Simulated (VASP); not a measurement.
# Lattice of CuO (Tenorite) across functionals and dispersion corrections, part 3 of 3

How close do the usual functionals, with and without dispersion, come to the cell of CuO (Tenorite)? The start is a cell from a database of measured crystal structures.

VASP 6.6.1, plane waves and PAW; the level of theory is named at each step.

Still holding for the runs below: This run has no spin polarisation, although Cu can carry a moment. The k-mesh is coarse for a metal. Oxides and halides of Cu are often magnetic insulators, and a metal at this level, without U or exact exchange, may be an artefact.

So far. Step 4 (Relaxation with PBE): It ends at 11.16 Å³/atom, +9.8 % from the start, with 0.01 GPa left. Step 6 (Relaxation with PBE + D3(BJ)): It ends at 10.88 Å³/atom, +7.0 % from the start, with -0.08 GPa left.

### 8. Relaxation with BLYP + D3(BJ)

This step: BLYP with D3(BJ), no spin polarisation; plane waves and PAW (Cu, O) (VASP 6.6.1).

BLYP comes from molecular chemistry and underbinds dense solids.

Input file INCAR:

```
SYSTEM = CuO
PREC = Accurate
ENCUT = 560
EDIFF = 1E-06
NELM = 100
ISMEAR = -1
SIGMA = 0.05
LREAL = .FALSE.
ALGO = Normal
GGA = B5
ALDAX = 1
AGGAX = 1
AGGAC = 1
ALDAC = 0
IVDW = 12
VDW_S6 = 1
VDW_S8 = 2.6996
VDW_A1 = 0.4298
VDW_A2 = 4.2359
NBANDS = 23
LORBIT = 11
LWAVE = .FALSE.
LCHARG = .FALSE.
KPAR = 4
IBRION = 2
NSW = 60
ISIF = 3
EDIFFG = -0.01
```

Input file POSCAR:

```
CuO
1.0
    2.3446500000     -1.7134000000      0.0000000000
    2.3446500000      1.7134000000      0.0000000000
   -0.8605543552      0.0000000000      5.0594363927
Cu O
2 2
Direct
    0.0032000000      0.4968000000      0.0000000000
    0.4968000000      0.0032000000      0.5000000000
    0.5714000000      0.4056000000      0.2537000000
    0.4056000000      0.5714000000      0.7537000000
```

Input file KPOINTS:

```
Automatic mesh
0
Gamma
8 8 5
0 0 0
```

PAW data sets: Cu and O (PBE family, release 64).

Launch:

```
$ mpirun -np 4 vasp_std
```

The log of the run:

```text
[banner, memory and clock lines left out]
running    4 mpi-ranks, on    1 nodes
[...]
[... a notice as in an earlier step ...]

 LDA part: xc-table for (Slater(with rela. corr.)+VWN5), standard interpolation
 POSCAR, INCAR and KPOINTS ok, starting setup
[...]
entering main loop
       N       E                     dE             d eps       ncg     rms          rms(c)
DAV:   1     0.312486737414E+03    0.31249E+03   -0.17637E+04  4462   0.249E+03
DAV:   2     0.167866458994E+02   -0.29570E+03   -0.27596E+03  4376   0.432E+02
DAV:   3    -0.231981875067E+02   -0.39985E+02   -0.37991E+02  5633   0.177E+02
DAV:   4    -0.245495284977E+02   -0.13513E+01   -0.13471E+01  5059   0.343E+01
[...]
DAV:  13    -0.178593389896E+02   -0.17939E-04   -0.59154E-05  5869   0.727E-02    0.124E-02
DAV:  14    -0.178593354894E+02    0.35002E-05   -0.63841E-06  5470   0.476E-02    0.155E-03
DAV:  15    -0.178593356364E+02   -0.14699E-06   -0.19250E-06  3262   0.169E-02
   1 F= -.20291346E+02 E0= -.20282833E+02  d E =-.202913E+02
[... from here on, the cycles between the ionic steps are left out ...]
   2 F= -.20344343E+02 E0= -.20335561E+02  d E =-.529971E-01
   3 F= -.20349158E+02 E0= -.20340409E+02  d E =-.578116E-01
   5 F= -.20356894E+02 E0= -.20348282E+02  d E =-.773673E-02
   7 F= -.20382129E+02 E0= -.20373554E+02  d E =-.252345E-01
   9 F= -.20391171E+02 E0= -.20382428E+02  d E =-.342769E-01
  11 F= -.20412537E+02 E0= -.20403183E+02  d E =-.213661E-01
  13 F= -.20432355E+02 E0= -.20423155E+02  d E =-.198174E-01
  15 F= -.20435314E+02 E0= -.20426260E+02  d E =-.227768E-01
  17 F= -.20441431E+02 E0= -.20432219E+02  d E =-.611655E-02
  19 F= -.20443020E+02 E0= -.20433718E+02  d E =-.158920E-02
  21 F= -.20445622E+02 E0= -.20436357E+02  d E =-.260172E-02
  23 F= -.20447532E+02 E0= -.20438247E+02  d E =-.191005E-02
  25 F= -.20447802E+02 E0= -.20438508E+02  d E =-.218059E-02
  27 F= -.20449208E+02 E0= -.20439861E+02  d E =-.140555E-02
  29 F= -.20450153E+02 E0= -.20440753E+02  d E =-.944979E-03
  31 F= -.20450154E+02 E0= -.20440756E+02  d E =-.946159E-03
  32 F= -.20450204E+02 E0= -.20440802E+02  d E =-.500852E-04
 trial-energy change:   -0.000050  1 .order   -0.000061   -0.000076   -0.000046
 step:   2.3046(harm=  2.3046)  dis= 0.00274  next Energy=   -20.450251 (dE=-0.970E-04)
 reached required accuracy - stopping structural energy minimisation
```

Run time: 10 min. Hardware: 4 MPI ranks of AMD EPYC 7R43, shared host; peak memory 0.88 GiB; 41 min of CPU time.

OUTCAR, selected parts (step 8):

```text
 Edisp (eV)   -2.26488

 Edisp (eV)   -2.26666

  Total      -0.03287     0.00974     0.02440     0.00000     0.00000     0.01680
  in kB      -1.20276     0.35618     0.89260     0.00000     0.00000     0.61470
  external pressure =        0.02 kB  Pullay stress =        0.00 kB

 POSITION                                       TOTAL-FORCE (eV/Angst)
 -----------------------------------------------------------------------------------
      3.19539     -0.97838      0.22728        -0.007001     -0.005419      0.004536
      2.96826      0.97838      2.81460        -0.007001      0.005419      0.004536
      2.00705     -0.02345      1.44806         0.007001     -0.000471     -0.004536
      1.77992      0.02345      4.03538         0.007001      0.000471     -0.004536
 -----------------------------------------------------------------------------------
    total drift:                               -0.002472     -0.000000     -0.000995

  FREE ENERGIE OF THE ION-ELECTRON SYSTEM (eV)
  ---------------------------------------------------
  free  energy   TOTEN  =       -20.4502040284 eV

  energy  without entropy=      -20.4313993233  energy(sigma->0) =      -20.44080168

[... 2 parts as in an earlier step ...]

[... 2 further parts left out ...]
[key lines of the parts left out:]
E-fermi :   5.2863
```

It ends at 10.95 Å³/atom, +7.7 % from the start, with 0.00 GPa left.

### 9. Relaxation with revPBE + D3(BJ)

This step: revPBE with D3(BJ), no spin polarisation; plane waves and PAW (Cu, O) (VASP 6.6.1).

revPBE by itself binds more weakly than PBE and expands cells; dispersion terms fitted to it are the larger for that.

INCAR: that of step 8 with these lines changed.

```diff
@@ -9,12 +9,4 @@
 ALGO = Normal
-GGA = B5
-ALDAX = 1
-AGGAX = 1
-AGGAC = 1
-ALDAC = 0
+GGA = RE
 IVDW = 12
-VDW_S6 = 1
-VDW_S8 = 2.6996
-VDW_A1 = 0.4298
-VDW_A2 = 4.2359
 NBANDS = 23
```

POSCAR is that of step 8.

KPOINTS is that of step 8.

Launch:

```
$ mpirun -np 4 vasp_std
```

The log of the run:

```text
[... set-up lines as in an earlier step ...]
 entering main loop
       N       E                     dE             d eps       ncg     rms          rms(c)
DAV:   1     0.310226912426E+03    0.31023E+03   -0.17590E+04  4446   0.249E+03
DAV:   2     0.165789193962E+02   -0.29365E+03   -0.27410E+03  4376   0.431E+02
DAV:   3    -0.226742592857E+02   -0.39253E+02   -0.37212E+02  5636   0.175E+02
DAV:   4    -0.239988007846E+02   -0.13245E+01   -0.13203E+01  5088   0.338E+01
[...]
DAV:  13    -0.179648481503E+02   -0.41649E-04   -0.86664E-05  6471   0.854E-02    0.812E-03
DAV:  14    -0.179648470139E+02    0.11364E-05   -0.18351E-06  4150   0.465E-02    0.402E-03
DAV:  15    -0.179648471242E+02   -0.11028E-06   -0.21930E-06  3451   0.177E-02
   1 F= -.20180902E+02 E0= -.20172326E+02  d E =-.201809E+02
[... from here on, the cycles between the ionic steps are left out ...]
   2 F= -.20230136E+02 E0= -.20221332E+02  d E =-.492336E-01
   5 F= -.20235695E+02 E0= -.20226988E+02  d E =-.330178E-02
   9 F= -.20246285E+02 E0= -.20237735E+02  d E =-.105899E-01
  13 F= -.20256401E+02 E0= -.20247470E+02  d E =-.101156E-01
  17 F= -.20264230E+02 E0= -.20254915E+02  d E =-.782920E-02
  21 F= -.20270437E+02 E0= -.20261042E+02  d E =-.155672E-02
  25 F= -.20271531E+02 E0= -.20262192E+02  d E =-.209065E-03
  29 F= -.20273004E+02 E0= -.20263734E+02  d E =-.168214E-02
  33 F= -.20274529E+02 E0= -.20265272E+02  d E =-.497237E-03
  37 F= -.20275887E+02 E0= -.20266529E+02  d E =-.308405E-03
  41 F= -.20276716E+02 E0= -.20267261E+02  d E =-.694538E-04
  45 F= -.20276756E+02 E0= -.20267311E+02  d E =-.109274E-03
  48 F= -.20276798E+02 E0= -.20267354E+02  d E =-.227759E-04
  49 F= -.20276833E+02 E0= -.20267393E+02  d E =-.579874E-04
[...]
reached required accuracy - stopping structural energy minimisation
```

Wall time 8.5 min (4 MPI ranks); peak memory 0.85 GiB; 34 min of CPU time.

OUTCAR, selected parts (step 9):

```text
 Edisp (eV)   -2.08326

 Edisp (eV)   -2.08402

  Total      -0.02198    -0.02623    -0.02448     0.00000     0.00000    -0.00854
  in kB      -0.81228    -0.96965    -0.90477     0.00000     0.00000    -0.31580
  external pressure =       -0.90 kB  Pullay stress =        0.00 kB

 POSITION                                       TOTAL-FORCE (eV/Angst)
 -----------------------------------------------------------------------------------
      3.20431     -0.96907      0.19660        -0.001514     -0.002145     -0.000651
      2.95716      0.96907      2.77794        -0.001514      0.002145     -0.000651
      2.00382     -0.04967      1.42438         0.001514      0.009715      0.000651
      1.75667      0.04967      4.00572         0.001514     -0.009715      0.000651
 -----------------------------------------------------------------------------------
    total drift:                               -0.003447     -0.000000     -0.000828

  FREE ENERGIE OF THE ION-ELECTRON SYSTEM (eV)
  ---------------------------------------------------
  free  energy   TOTEN  =       -20.2768331193 eV

  energy  without entropy=      -20.2579524883  energy(sigma->0) =      -20.26739280

[... 2 parts as in an earlier step ...]

[... 2 further parts left out ...]
[key lines of the parts left out:]
E-fermi :   5.2320
```

It ends at 10.84 Å³/atom, +6.6 % from the start, with -0.09 GPa left.

### 10. The cells as a table

This step: relaxed cells at several levels; plane waves and PAW (VASP 6.6.1).

No new run; the numbers come from the runs before.

Cost is the wall time of each run times its ranks. Results by level, by row:

| level | volume (Å³/atom) | change from the start (%) | cost (core minutes) |
| --- | --- | --- | --- |
| PBEsol | 10.65 | 4.8 | 59.5 |
| PBE | 11.16 | 9.8 | 56.1 |
| PBE + D3(BJ) | 10.88 | 7 | 44.5 |
| BLYP + D3(BJ) | 10.95 | 7.7 | 41.5 |
| revPBE + D3(BJ) | 10.84 | 6.6 | 33.8 |

### 11. What came out

```
volume, PBEsol          : 10.65 Å³/atom
volume, PBE             : 11.16 Å³/atom
volume, PBE + D3(BJ)    : 10.88 Å³/atom
volume, BLYP + D3(BJ)   : 10.95 Å³/atom
volume, revPBE + D3(BJ) : 10.84 Å³/atom
```

**Reading.** For CuO (Tenorite) the levels give volumes between 10.65 Å³/atom (PBEsol) and 11.16 Å³/atom (PBE), a spread of 4.8 %, while the cost of the finished runs spans a factor of 1.8. Against the volume of the start, a cell from experiment, PBEsol comes nearest (+4.8 %) and PBE lies farthest (+9.8 %); thermal expansion is in that cell alone. The costs hold the number of ionic steps as well as the price of the functional. Within 0.02 Å all end in space group C2/c; the runs can't lower the symmetry of the start. The k-sampling is coarse for a metal, so the Fermi level, pressures and the shape of the cell carry errors. Magnetism was not tested. Not obtained: LDA, because the run hit its time limit. Not obtained: r2SCAN, because the run hit its time limit. Not obtained: r2SCAN + rVV10, because the run hit its time limit. Each is a single relaxation on the plane waves of the start cell, so larger changes of volume carry a basis-set error that was not tested here. Zero-point and thermal expansion are not included.

[Lines on the potential files, build, host, timing and source positions are cut from VASP's logs without a mark.]

[Logs are printed without paths, hosts, clocks, repeated set-up lines and the standing remarks that a program may print on its own settings, such as how far it seeks lower states.]

[Hosts, paths, dates, database ids (printed as entryN), source tags and the programs' standing remarks are cut or masked in the printed files.]

[A measured line is paired with the nearest computed mode of its activity, which favours agreement.]

[In band tables of VASP the shares of atoms and orbitals are scaled to a sum of 1 inside the atoms' spheres.]
